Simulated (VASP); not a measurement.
# Ba2ScTi2BiO9 (Cmmm) in VASP: electric field gradients with r2SCAN

Aim: the electric field gradients of Ba2ScTi2BiO9 with r2SCAN.

Program: VASP 6.6.1. These are calculated values, not measurements. Logs are shortened: lines on timing, memory, paths and dates and some standing lists are left out, and cuts for length are marked.

### 1 The cell of the first run

The structure is orthorhombic, space group Cmmm (No. 65). Conventional cell: a = 5.777 Å, b = 17.062 Å, c = 4.043 Å, α = 90.00°, β = 90.00°, γ = 90.00°. Within 3.7 Å of Ba (site symmetry m2m) lie 12 O at 2.84 to 2.93 Å and 2 Sc at 3.49 Å and 6 Ti at 3.50 to 3.53 Å. Sc (site symmetry mmm) has 6 O at 2.02 to 2.11 Å within 2.7 Å. Ti (site symmetry m2m) has 6 O at 1.94 to 2.04 Å within 2.6 Å. Bi (site symmetry mmm) has 12 O at 2.79 to 2.89 Å and 4 Ti at 3.48 Å and 4 Sc at 3.53 Å within 3.7 Å. Within 2.9 Å of O (site symmetry m2m) lie 2 Ti at 2.02 Å and 8 O at 2.78 to 2.89 Å and 1 Bi at 2.79 Å and 3 Ba at 2.89 to 2.90 Å. O (site symmetry mmm) has 2 Sc at 2.02 Å within 2.7 Å. O (site symmetry m) has 1 Ti at 1.94 Å and 1 Sc at 2.11 Å and 7 O at 2.64 to 2.92 Å and 2 Bi at 2.80 Å and 2 Ba at 2.93 Å within 3.0 Å. Within 2.7 Å of O (site symmetry 2/m) lie 2 Ti at 2.04 Å.

### 2 Electric field gradients, r2SCAN

The input, POSCAR:

```
Ba2ScTi2BiO9
1.0
    2.8884090000     -8.5312310000      0.0000000000
    2.8884090000      8.5312310000      0.0000000000
    0.0000000000      0.0000000000      4.0434420000
Ba Sc Ti Bi O
2 1 2 1 9
Direct
    0.6665850000      0.3334150000      0.0000000000
    0.3334150000      0.6665850000      0.0000000000
    0.5000000000      0.5000000000      0.5000000000
    0.1659110000      0.8340890000      0.5000000000
    0.8340890000      0.1659110000      0.5000000000
    0.0000000000      0.0000000000      0.0000000000
    0.1635630000      0.8364370000      0.0000000000
    0.8364370000      0.1635630000      0.0000000000
    0.5000000000      0.5000000000      0.0000000000
    0.3114680000      0.1458980000      0.5000000000
    0.0000000000      0.5000000000      0.5000000000
    0.6885320000      0.8541020000      0.5000000000
    0.5000000000      0.0000000000      0.5000000000
    0.1458980000      0.3114680000      0.5000000000
    0.8541020000      0.6885320000      0.5000000000
```

The input, INCAR.step1:

```
SYSTEM = Ba2ScTi2BiO9
PREC     = Accurate       ! precision mode
ENCUT    = 520            ! plane-wave cutoff, eV
ISMEAR   = -1             ! smearing method
SIGMA    = 0.02           ! smearing width, eV
LREAL    = Auto         
LASPH    = .TRUE.         ! aspherical terms in the spheres
NELM     = 100            ! most SCF steps
NBANDS   = 75             ! bands
GGA      = PE             ! functional
ALGO     = Normal         ! electronic algorithm
EDIFF    = 1E-4           ! SCF threshold, eV
LWAVE    = .TRUE.         ! write WAVECAR
LCHARG   = .FALSE.        ! write CHGCAR
```

The input, INCAR.step2:

```
SYSTEM = Ba2ScTi2BiO9
PREC     = Accurate       ! precision mode
ENCUT    = 520            ! plane-wave cutoff, eV
EDIFF    = 1E-8           ! SCF threshold, eV
ISMEAR   = -1             ! smearing method
SIGMA    = 0.02           ! smearing width, eV
LREAL    = Auto         
LASPH    = .TRUE.         ! aspherical terms in the spheres
NELM     = 100            ! most SCF steps
ALGO     = Normal         ! electronic algorithm
ISIF     = 2              ! what is computed and relaxed
LWAVE    = .FALSE.        ! write WAVECAR
LCHARG   = .FALSE.        ! write CHGCAR
METAGGA  = R2SCAN         ! meta-GGA
LMIXTAU  = .TRUE.       
LEFG     = .TRUE.       
NBANDS   = 75             ! bands
ISTART   = 1
```

The input, KPOINTS:

```
Automatic mesh
0
G
  4 4 5
  0 0 0
```

Potentials or basis: VASP PAW PBE potentials, release 64 (Ba_sv, Sc_sv, Ti_sv, Bi_d, O).

Started as:

```console
$ cat potpaw_PBE.64/Ba_sv/POTCAR potpaw_PBE.64/Sc_sv/POTCAR potpaw_PBE.64/Ti_sv/POTCAR potpaw_PBE.64/Bi_d/POTCAR potpaw_PBE.64/O/POTCAR > POTCAR
$ cp INCAR.step1 INCAR
$ mpirun -np 1 vasp_std > vasp.out
$ cp INCAR.step2 INCAR
$ mpirun -np 1 vasp_std > vasp.out
```

OUTCAR:

```text
SYSTEM = Ba2ScTi2BiO9
   PREC = Accurate
   ENCUT = 520
   EDIFF = 1E-8
   ISMEAR = -1
   LREAL = Auto
   LASPH = .TRUE.
   NELM = 100
   ISIF = 2
   METAGGA = R2SCAN
   ISTART = 1

 ion  position               nearest neighbor table
   1  0.667  0.333  0.000-   9 2.84  11 2.86  13 2.86  11 2.86  13 2.86   7 2.89   7 2.89   8 2.90
                            10 2.93  15 2.93  15 2.93  10 2.93   3 3.49   3 3.49   5 3.50   5 3.50
   2  0.333  0.667  0.000-   9 2.84  11 2.86  13 2.86  11 2.86  13 2.86   8 2.89   8 2.89   7 2.90
                            12 2.93  14 2.93  14 2.93  12 2.93   3 3.49   3 3.49   4 3.50   4 3.50
   3  0.500  0.500  0.500-   9 2.02   9 2.02  12 2.11  14 2.11  15 2.11  10 2.11   1 3.49   1 3.49
                             2 3.49   2 3.49   6 3.53   6 3.53   6 3.53   6 3.53
   4  0.166  0.834  0.500-  10 1.94  15 1.94   7 2.02   7 2.02  11 2.04  13 2.04   2 3.50   2 3.50
                             1 3.53   1 3.53   1 3.53   1 3.53
   5  0.834  0.166  0.500-  12 1.94  14 1.94   8 2.02   8 2.02  11 2.04  13 2.04   1 3.50   1 3.50
                             2 3.53   2 3.53   2 3.53   2 3.53
   6  0.000  0.000  0.000-   7 2.79   8 2.79  10 2.80  12 2.80  14 2.80  15 2.80  10 2.80  12 2.80
                            14 2.80  15 2.80   9 2.89   9 2.89   3 3.53   3 3.53   3 3.53   3 3.53
   7  0.164  0.836  0.000-   4 2.02   4 2.02   6 2.79   1 2.89   1 2.89   2 2.90
   8  0.836  0.164  0.000-   5 2.02   5 2.02   6 2.79   2 2.89   2 2.89   1 2.90
   9  0.500  0.500  0.000-   3 2.02   3 2.02   1 2.84   2 2.84   6 2.89   6 2.89
  10  0.311  0.146  0.500-   4 1.94   3 2.11   6 2.80   6 2.80   1 2.93   1 2.93
  11  0.000  0.500  0.500-   4 2.04   5 2.04   1 2.86   2 2.86   1 2.86   2 2.86
  12  0.689  0.854  0.500-   5 1.94   3 2.11   6 2.80   6 2.80   2 2.93   2 2.93
  13  0.500  0.000  0.500-   4 2.04   5 2.04   1 2.86   2 2.86   1 2.86   2 2.86
  14  0.146  0.311  0.500-   5 1.94   3 2.11   6 2.80   6 2.80   2 2.93   2 2.93
  15  0.854  0.689  0.500-   4 1.94   3 2.11   6 2.80   6 2.80   1 2.93   1 2.93

  LATTYP: Found a base centered orthorhombic cell.
 ALAT       =     5.7768180000
 B/A-ratio  =     2.9536090630
 C/A-ratio  =     0.6999427713

  Lattice vectors:

 A1 = (   2.8884090000,  -8.5312310000,   0.0000000000)
 A2 = (   2.8884090000,   8.5312310000,   0.0000000000)
 A3 = (   0.0000000000,   0.0000000000,   4.0434420000)

Analysis of symmetry for initial positions (statically):
=====================================================================
 Subroutine PRICEL returns:
 Original cell was already a primitive cell.

 Routine SETGRP: Setting up the symmetry group for a
 base centered orthorhombic supercell.

 Subroutine GETGRP returns: Found  8 space group operations
 (whereof  8 operations were pure point group operations)
 out of a pool of  8 trial point group operations.

The static configuration has the point symmetry D_2h.

Analysis of symmetry for dynamics (positions and initial velocities):
[... 1837 lines left out ...]
      1.44420      4.26562      2.02172         0.000000      0.000000     -0.000000
      4.45576      1.41252      2.02172         0.088661      0.120307     -0.000000
      1.44420     -4.26562      2.02172         0.000000      0.000000     -0.000000
      1.32106      1.41252      2.02172        -0.088661      0.120307     -0.000000
      4.45576     -1.41252      2.02172         0.088661     -0.120307     -0.000000
 -----------------------------------------------------------------------------------
    total drift:                                0.000000      0.000000     -0.000000

  FREE ENERGIE OF THE ION-ELECTRON SYSTEM (eV)
  ---------------------------------------------------
  free  energy   TOTEN  =      -247.9314196874 eV

  energy  without entropy=     -247.9314196874  energy(sigma->0) =     -247.93141969

 Electric field gradients (V/A^2)
---------------------------------------------------------------------
 ion       V_xx      V_yy      V_zz      V_xy      V_xz      V_yz
---------------------------------------------------------------------
   1     -16.203    -8.337    24.541     0.000     0.000    -0.000
   2     -16.203    -8.337    24.541    -0.000     0.000     0.000
   3      12.280    39.507   -51.787    -0.000    -0.000     0.000
   4      -6.675   -15.607    22.282     0.000    -0.000    -0.000
   5      -6.675   -15.607    22.282    -0.000    -0.000    -0.000
   6     -41.484    21.296    20.187     0.000    -0.000     0.000
   7     -27.673     7.956    19.718     0.000    -0.000     0.000
   8     -27.673     7.956    19.718    -0.000    -0.000    -0.000
   9      61.427   -16.849   -44.577     0.000     0.000    -0.000
  10      -9.452    -2.123    11.575    -5.076     0.000    -0.000
  11       2.995     5.051    -8.047    15.994    -0.000    -0.000
  12      -9.452    -2.123    11.575    -5.076     0.000    -0.000
  13       2.995     5.051    -8.047   -15.994     0.000    -0.000
  14      -9.452    -2.123    11.575     5.076    -0.000     0.000
  15      -9.452    -2.123    11.575     5.076     0.000    -0.000
---------------------------------------------------------------------

 Electric field gradients after diagonalization (V/A^2)
 (convention: |V_zz| > |V_xx| > |V_yy|)
----------------------------------------------------------------------
 ion       V_xx      V_yy      V_zz     asymmetry (V_yy - V_xx)/ V_zz
----------------------------------------------------------------------
   1     -16.203    -8.337    24.541       0.321
   2     -16.203    -8.337    24.541       0.321
   3      39.507    12.280   -51.787       0.526
   4     -15.607    -6.675    22.282       0.401
   5     -15.607    -6.675    22.282       0.401
   6      21.296    20.187   -41.484       0.027
   7      19.718     7.956   -27.673       0.425
   8      19.718     7.956   -27.673       0.425
   9     -44.577   -16.849    61.427       0.451
  10      11.575     0.473   -12.048       0.922
  11     -12.004    -8.047    20.050       0.197
  12      11.575     0.473   -12.048       0.922
  13     -12.004    -8.047    20.050       0.197
  14      11.575     0.473   -12.048       0.922
  15      11.575     0.473   -12.048       0.922
----------------------------------------------------------------------

           NMR quadrupolar parameters

 Cq : quadrupolar parameter    Cq=e*Q*V_zz/h
 eta: asymmetry parameters     (V_yy - V_xx)/ V_zz
 Q  : nuclear electric quadrupole moment in mb (millibarn)
----------------------------------------------------------------------
 ion       Cq(MHz)       eta       Q (mb)
----------------------------------------------------------------------
   1       0.059       0.321       1.000
   2       0.059       0.321       1.000
   3      -0.125       0.526       1.000
   4       0.054       0.401       1.000
   5       0.054       0.401       1.000
   6      -0.100       0.027       1.000
   7      -0.067       0.425       1.000
   8      -0.067       0.425       1.000
   9       0.149       0.451       1.000
  10      -0.029       0.922       1.000
  11       0.048       0.197       1.000
  12      -0.029       0.922       1.000
  13       0.048       0.197       1.000
  14      -0.029       0.922       1.000
  15      -0.029       0.922       1.000
----------------------------------------------------------------------
```

OUTCAR.step1:

```text
SYSTEM = Ba2ScTi2BiO9
   PREC = Accurate
   ENCUT = 520
   ISMEAR = -1
   LREAL = Auto
   LASPH = .TRUE.
[... 1892 lines left out ...]
      1.44420     -4.26562      2.02172        -0.000000     -0.000000      0.000000
      1.32106      1.41252      2.02172         0.020521      0.080939     -0.000000
      4.45576     -1.41252      2.02172        -0.020521     -0.080939      0.000000
 -----------------------------------------------------------------------------------
    total drift:                                0.000000      0.000000     -0.000000

  FREE ENERGIE OF THE ION-ELECTRON SYSTEM (eV)
  ---------------------------------------------------
  free  energy   TOTEN  =      -115.7684653802 eV

  energy  without entropy=     -115.7684653802  energy(sigma->0) =     -115.76846538
```

Run time: 33 min. Hardware: 1 thread of Intel Xeon Platinum 8559C (Emerald Rapids), shared host; peak memory 0.55 GiB.

Results:

```yaml
Free_energy: -247.9314 eV
Pressure: -3.6 GPa
Largest_force: 0.149 eV/Å
Band_gap_on_the_k_mesh: 2.54 eV (least direct gap 2.81 eV)
Largest_electric_field_gradient_by_atom: Ba +24.5; Sc -51.8; Ti +22.3; Bi -41.5; O -27.7, +61.4, -12.0, +20.1 (each value once) V/Å²
```

Forces in eV/Å, atoms in the order of the input:
```
Ba   0.000 -0.042  0.000
Ba   0.000  0.042  0.000
Sc   0.000  0.000  0.000
Ti   0.000  0.057  0.000
Ti   0.000 -0.057  0.000
Bi   0.000  0.000  0.000
O    0.000  0.068  0.000
O    0.000 -0.068  0.000
O    0.000  0.000  0.000
O   -0.089 -0.120  0.000
O    0.000  0.000  0.000
O    0.089  0.120  0.000
O    0.000  0.000  0.000
O   -0.089  0.120  0.000
O    0.089 -0.120  0.000
```

Electric field gradients, principal values (V/Å²):
```csv
atom,least,middle,greatest (by size)
1 Ba,-8.337,-16.203,24.541
2 Ba,-8.337,-16.203,24.541
3 Sc,12.280,39.507,-51.787
4 Ti,-6.675,-15.607,22.282
5 Ti,-6.675,-15.607,22.282
6 Bi,20.187,21.296,-41.484
7 O,7.956,19.718,-27.673
8 O,7.956,19.718,-27.673
9 O,-16.849,-44.577,61.427
10 O,0.473,11.575,-12.048
11 O,-8.047,-12.004,20.050
12 O,0.473,11.575,-12.048
13 O,-8.047,-12.004,20.050
14 O,0.473,11.575,-12.048
15 O,0.473,11.575,-12.048
```

Caveat: the cell stands under tension; without QUAD_EFG the Cq values of the log hold for a quadrupole moment of 1 mb, not for the nuclei; the PAW data sets were made with another functional, which shifts forces and pressure a little; spin-orbit coupling is left out, which moves the levels of the heavy elements; an odd mesh through Γ misses points on the zone boundary, where band edges can lie.
